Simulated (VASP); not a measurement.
Write the native input for VASP 6.6.1 that does the following.

```
Task                   : single point
Functional             : PBE
Potentials or basis    : VASP PAW PBE potentials, release 64 (Li_sv, C, N, O)
Cutoff                 : 520 eV
k mesh                 : 5 × 5 × 5
Occupations            : gaussian, width 0.01 eV
Spin                   : no spin polarisation
Dipole correction      : no
Further INCAR settings : ALGO = Normal; EDIFF = 1e-06; NBANDS = 17
```

The structure of LiCNO lies in POSCAR:

```
LiCNO
1.0
    1.6439900000      0.9491600000      4.7620500000
   -1.6439900000      0.9491600000      4.7620500000
    0.0000000000     -1.8983100000      4.7620500000
Li C N O
1 1 1 1
Direct
   -0.0069598053      0.0301642673     -0.0112656814
    0.5013386877      0.4888771163      0.5037059139
    0.4397841913      0.3800009978      0.4272102290
    0.5631000440      0.6086910804      0.5741990294
```

The cell comes from a database or a generator and needn't be the stable form of this composition.

The input as run:

INCAR

```
PREC     = Accurate       # precision mode
ENCUT    = 520            # plane-wave cutoff, eV
EDIFF    = 1E-6           # SCF threshold, eV
ISMEAR   = 0              # smearing method
SIGMA    = 0.01           # smearing width, eV
LREAL    = False          # projectors in reciprocal space
LASPH    = True           # aspherical terms in the spheres
NELM     = 100            # most SCF steps
ALGO     = Normal         # electronic algorithm
ISIF     = 2              # what is computed and relaxed
LWAVE    = False          # write WAVECAR
LCHARG   = True           # write CHGCAR
GGA      = PE             # functional
LELF     = True           # ELF
LVHAR    = True         
NBANDS   = 17             # bands
```

KPOINTS

```
Automatic mesh
0
Gamma
  5 5 5
```

Potentials or basis: VASP PAW PBE potentials, release 64 (Li_sv, C, N, O).

Command:

```bash
$ cat potpaw_PBE.64/Li_sv/POTCAR potpaw_PBE.64/C/POTCAR potpaw_PBE.64/N/POTCAR potpaw_PBE.64/O/POTCAR > POTCAR
$ mpirun -np 1 vasp_std > vasp.out
```

Results of the run:

```
Largest force          : 1.924 eV/Å
Band gap on the k mesh : 4.81 eV, indirect (least direct gap 4.99 eV)
```

Caveat: the k mesh is coarse (spacing up to 0.45 Å⁻¹), so the values aren't converged; the standard files for N, O and F lose accuracy on very short bonds; an odd mesh through Γ misses points on the zone boundary, where band edges often lie; forces of over 1 eV/Å show positions far from the minimum, so gaps and moduli don't describe the material at rest.

Run time: 81 s on 1 thread of AMD EPYC 9R14 (Zen 4), with other jobs on the host, peak memory 0.22 GiB.
